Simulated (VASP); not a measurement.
# LaMg (Pm-3m) in VASP: a series of runs, part 2 of 2

VASP 6.6.1. Earlier steps stand in the parts before.

### Step 3. Relaxation of the atoms, r2SCAN

This run uses another cell than the first one, of 33.58 Å³/atom.

POSCAR

```
LaMg
1.0
    4.0649766400      0.0000000000      0.0000000000
    0.0000000000      4.0649766400      0.0000000000
    0.0000000000      0.0000000000      4.0649766400
La Mg
1 1
Direct
    0.5000000000      0.5000000000      0.5000000000
    0.0000000000      0.0000000000      0.0000000000
```

INCAR.step1

```
SYSTEM = LaMg
ALGO = Normal
EDIFF = 1E-4
ENCUT = 520
GGA = PE
ISMEAR = -1
LASPH = .TRUE.
LCHARG = .FALSE.
LREAL = .FALSE.
LWAVE = .TRUE.
NELM = 60
PREC = Accurate
SIGMA = 0.1
```

INCAR.step2

```
SYSTEM = LaMg
ALGO = Normal
EDIFF = 1E-7
EDIFFG = -0.01
ENCUT = 520
IBRION = 2
ISIF = 2
ISMEAR = -1
ISTART = 1
LASPH = .TRUE.
LCHARG = .FALSE.
LMIXTAU = .TRUE.
LREAL = .FALSE.
LWAVE = .FALSE.
METAGGA = R2SCAN
NELM = 60
NSW = 50
PREC = Accurate
SIGMA = 0.1
```

KPOINTS

```
k-points
0
G
  9 9 9
  0 0 0
```

Potentials or basis: VASP PAW PBE potentials, release 64 (La, Mg).

Run with:

```bash
$ cat potpaw_PBE.64/La/POTCAR potpaw_PBE.64/Mg/POTCAR > POTCAR
$ cp INCAR.step1 INCAR
$ mpirun -np 1 vasp_std > vasp.out
$ cp INCAR.step2 INCAR
$ mpirun -np 1 vasp_std > vasp.out
```

OUTCAR:

```text
SYSTEM = LaMg
   EDIFF = 1E-7
   EDIFFG = -0.01
   ENCUT = 520
   IBRION = 2
   ISIF = 2
   ISMEAR = -1
   ISTART = 1
   LASPH = .TRUE.
   LREAL = .FALSE.
   METAGGA = R2SCAN
   NELM = 60
   NSW = 50
   PREC = Accurate

 ion  position               nearest neighbor table
   1  0.500  0.500  0.500-   2 3.52   2 3.52   2 3.52   2 3.52   2 3.52   2 3.52   2 3.52   2 3.52

   2  0.000  0.000  0.000-   1 3.52   1 3.52   1 3.52   1 3.52   1 3.52   1 3.52   1 3.52   1 3.52

  LATTYP: Found a simple cubic cell.
[... 504 lines left out ...]

  FORCE on cell =-STRESS in cart. coord.  units (eV):
  Direction    XX          YY          ZZ          XY          YZ          ZX
  --------------------------------------------------------------------------------------
  -------------------------------------------------------------------------------------
  Total       -0.8065044     -0.8065044     -0.8065044     -0.0000000     -0.0000000      0.0000000
  in kB      -19.2372567    -19.2372567    -19.2372567     -0.0000000     -0.0000000      0.0000000
  external PRESSURE =     -19.2372567 kB  Pullay stress =       0.0000000 kB

 VOLUME and BASIS-vectors are now :
 -----------------------------------------------------------------------------
  energy-cutoff  :      520.00
  volume of cell :       67.17
      direct lattice vectors                 reciprocal lattice vectors
     4.064976640  0.000000000  0.000000000     0.246003874  0.000000000  0.000000000
     0.000000000  4.064976640  0.000000000     0.000000000  0.246003874  0.000000000
     0.000000000  0.000000000  4.064976640     0.000000000  0.000000000  0.246003874

 POSITION                                       TOTAL-FORCE (eV/Angst)
 -----------------------------------------------------------------------------------
      2.03249      2.03249      2.03249         0.000000      0.000000      0.000000
      0.00000      0.00000      0.00000         0.000000      0.000000      0.000000
 -----------------------------------------------------------------------------------
    total drift:                                0.000000      0.000000      0.000000

  FREE ENERGIE OF THE ION-ELECTRON SYSTEM (eV)
  ---------------------------------------------------
  free  energy   TOTEN  =       -34.1559704846 eV

  energy  without entropy=      -34.0806016533  energy(sigma->0) =      -34.11828607

 reached required accuracy - stopping structural energy minimisation
```

OSZICAR.step1:

```text
N       E                     dE             d eps       ncg     rms          rms(c)
DAV:   1     0.124797345145E+03    0.12480E+03   -0.48937E+03   700   0.141E+03
DAV:   2     0.339888468469E+01   -0.12140E+03   -0.12025E+03  1132   0.230E+02
DAV:   3    -0.538700953279E+01   -0.87859E+01   -0.86724E+01   832   0.944E+01
DAV:   4    -0.661457440289E+01   -0.12276E+01   -0.11974E+01  1378   0.324E+01
DAV:   5    -0.666871030797E+01   -0.54136E-01   -0.53956E-01  1072   0.570E+00    0.207E+00
DAV:   6    -0.663599362984E+01    0.32717E-01   -0.15642E-01  1392   0.357E+00    0.127E+00
DAV:   7    -0.663088461948E+01    0.51090E-02   -0.74301E-02  1172   0.232E+00    0.422E-01
DAV:   8    -0.663411039644E+01   -0.32258E-02   -0.15682E-02  1374   0.128E+00    0.160E-01
DAV:   9    -0.663423035103E+01   -0.11995E-03   -0.21048E-03  1348   0.445E-01    0.358E-02
DAV:  10    -0.663417036358E+01    0.59987E-04   -0.52002E-04  1348   0.225E-01
   1 F= -.66341704E+01 E0= -.65950806E+01  d E =-.781795E-01
```

Wall time 50 s (1 thread of AMD EPYC 9R45 (Zen 5), shared host); peak memory 0.17 GiB.

What came out:

```yaml
Free_energy: -34.1560 eV
Pressure_after_relaxing: -1.9 GPa
Band_gap_on_the_k_mesh: zero (an odd number of electrons rules out a gap without spin polarisation)
```

Final structure:
```xyz
2
Lattice="4.0650 0.0000 0.0000 0.0000 4.0650 0.0000 0.0000 0.0000 4.0650" Properties=species:S:1:pos:R:3 pbc="T T T"
La    2.0325    2.0325    2.0325
Mg    0.0000    0.0000    0.0000
```

Caveat: the relaxation stopped at its first step, so nothing moved; the PAW data sets were made with another functional, which shifts forces and pressure a little; spin-orbit coupling is left out, which moves the levels of the heavy elements.

### Step 4. Relaxation of the atoms, r2SCAN

This run uses another cell than the first one, of 30.42 Å³/atom.

POSCAR

```
LaMg
1.0
    3.9329024700      0.0000000000      0.0000000000
    0.0000000000      3.9329024700      0.0000000000
    0.0000000000      0.0000000000      3.9329024700
La Mg
1 1
Direct
    0.5000000000      0.5000000000      0.5000000000
    0.0000000000      0.0000000000      0.0000000000
```

INCAR.step1

```
PREC = Accurate
ENCUT = 520
ISMEAR = -1
SIGMA = 0.1
LREAL = F
LASPH = T
NELM = 60
GGA = PE
ALGO = Normal
EDIFF = 1E-4
LWAVE = T
LCHARG = F
```

INCAR.step2

```
PREC = Accurate
ENCUT = 520
EDIFF = 1E-6
ISMEAR = -1
SIGMA = 0.1
LREAL = F
LASPH = T
NELM = 60
ALGO = Normal
ISIF = 2
LWAVE = F
LCHARG = F
METAGGA = R2SCAN
LMIXTAU = T
IBRION = 2
NSW = 50
EDIFFG = -0.01
ISTART = 1
```

KPOINTS

```
regular mesh
0
Gamma
  9 9 9
```

Run with:

```bash
$ cat potpaw_PBE.64/La/POTCAR potpaw_PBE.64/Mg/POTCAR > POTCAR
$ cp INCAR.step1 INCAR
$ mpirun -np 1 vasp_std > vasp.out
$ cp INCAR.step2 INCAR
$ mpirun -np 1 vasp_std > vasp.out
```

Wall time 2.4 min (1 thread of Oxide Virtual Turin-like, shared host); peak memory 0.17 GiB.

The run converged. Its results:

```
Free energy             : -34.1720 eV
Pressure after relaxing : 1.3 GPa
Band gap on the k mesh  : zero (an odd number of electrons rules out a gap without spin polarisation)
```

Final structure:
```
CELL_PARAMETERS angstrom
3.93290 0.00000 0.00000
0.00000 3.93290 0.00000
0.00000 0.00000 3.93290
ATOMIC_POSITIONS crystal
La 0.50000 0.50000 0.50000
Mg 0.00000 0.00000 0.00000
```

Levels at points of the mesh, in eV from the Fermi level:
```csv
k point,band 2,band 3,band 4,band 5,band 6,band 7,band 8,band 9,band 10
"(0.00, 0.00, 0.00)",-17.10,-17.10,-17.10,-5.10,-0.56,-0.56,2.03,2.03,2.03
```

Caveat: the relaxation stopped at its first step, so nothing moved; the PAW data sets were made with another functional, which shifts forces and pressure a little; spin-orbit coupling is left out, which moves the levels of the heavy elements.

### Step 5. Relaxation of the atoms, r2SCAN

This run uses another cell than the first one, of 31.05 Å³/atom.

POSCAR

```
LaMg
1.0
    3.9600268000      0.0000000000      0.0000000000
    0.0000000000      3.9600268000      0.0000000000
    0.0000000000      0.0000000000      3.9600268000
La Mg
1 1
Direct
    0.5000000000      0.5000000000      0.5000000000
    0.0000000000      0.0000000000      0.0000000000
```

INCAR.step1

```
SYSTEM = LaMg
PREC     = Accurate       ! precision mode
ENCUT    = 520            ! plane-wave cutoff, eV
ISMEAR   = -1             ! smearing method
SIGMA    = 0.1            ! smearing width, eV
LREAL    = .FALSE.        ! projectors in reciprocal space
LASPH    = .TRUE.         ! aspherical terms in the spheres
NELM     = 80             ! most SCF steps
GGA      = PE             ! functional
ALGO     = Normal         ! electronic algorithm
EDIFF    = 1E-4           ! SCF threshold, eV
LWAVE    = .TRUE.         ! write WAVECAR
LCHARG   = .FALSE.        ! write CHGCAR
```

INCAR.step2

```
SYSTEM = LaMg
PREC     = Accurate       ! precision mode
ENCUT    = 520            ! plane-wave cutoff, eV
EDIFF    = 1E-7           ! SCF threshold, eV
ISMEAR   = -1             ! smearing method
SIGMA    = 0.1            ! smearing width, eV
LREAL    = .FALSE.        ! projectors in reciprocal space
LASPH    = .TRUE.         ! aspherical terms in the spheres
NELM     = 80             ! most SCF steps
ALGO     = Normal         ! electronic algorithm
ISIF     = 2              ! what is computed and relaxed
LWAVE    = .FALSE.        ! write WAVECAR
LCHARG   = .FALSE.        ! write CHGCAR
METAGGA  = R2SCAN         ! meta-GGA
LMIXTAU  = .TRUE.       
IBRION   = 2              ! ionic algorithm
NSW      = 50             ! ionic steps
EDIFFG   = -0.01          ! ionic threshold
ISTART   = 1
```

KPOINTS

```
Automatic mesh
0
G
  9 9 9
  0 0 0
```

Run with:

```bash
$ cat potpaw_PBE.64/La/POTCAR potpaw_PBE.64/Mg/POTCAR > POTCAR
$ cp INCAR.step1 INCAR
$ mpirun -np 1 vasp_std > vasp.out
$ cp INCAR.step2 INCAR
$ mpirun -np 1 vasp_std > vasp.out
```

Wall time 2.9 min (1 thread of Oxide Virtual Turin-like, shared host); peak memory 0.17 GiB.

Results (log left out):

```
Free energy             : -34.1794 eV
Pressure after relaxing : 0.6 GPa
Band gap on the k mesh  : zero (an odd number of electrons rules out a gap without spin polarisation)
```

Final structure:
```
La Mg
1.0
     3.96003    0.00000    0.00000
     0.00000    3.96003    0.00000
     0.00000    0.00000    3.96003
La Mg
1 1
Direct
  0.50000 0.50000 0.50000
  0.00000 0.00000 0.00000
```

Levels at points of the mesh, in eV from the Fermi level:
```
           k point  band 3  band 4  band 5  band 6  band 7  band 8  band 9  band 10
(0.00, 0.00, 0.00)  -17.15  -17.15   -5.07   -0.53   -0.53    1.98    1.98     1.98
```

Caveat: the relaxation stopped at its first step, so nothing moved; the PAW data sets were made with another functional, which shifts forces and pressure a little; spin-orbit coupling is left out, which moves the levels of the heavy elements.

### Step 6. The runs side by side

```csv
cell,gap on the mesh (eV),pressure (GPa)
"atoms relaxed from a = 4.039 Å, 2 atoms",none,-1.4
"atoms relaxed from a = 4.065 Å, 2 atoms",none,-1.9
"atoms relaxed from a = 3.933 Å, 2 atoms",none,1.3
"atoms relaxed from a = 3.960 Å, 2 atoms",none,0.6
```

Alike in all rows: task relaxation of the atoms; level r2SCAN; potentials or basis VASP PAW PBE potentials, release 64 (La, Mg); no spin polarisation; k mesh 9 × 9 × 9; cutoff (eV) 520; smearing fermi-dirac 0.1 eV.

Caveats: the relaxation stopped at its first step, so nothing moved; the PAW data sets were made with another functional, which shifts forces and pressure a little; spin-orbit coupling is left out, which moves the levels of the heavy elements.

Total energies depend on the potentials used, so only differences within one code and one set of settings carry meaning.
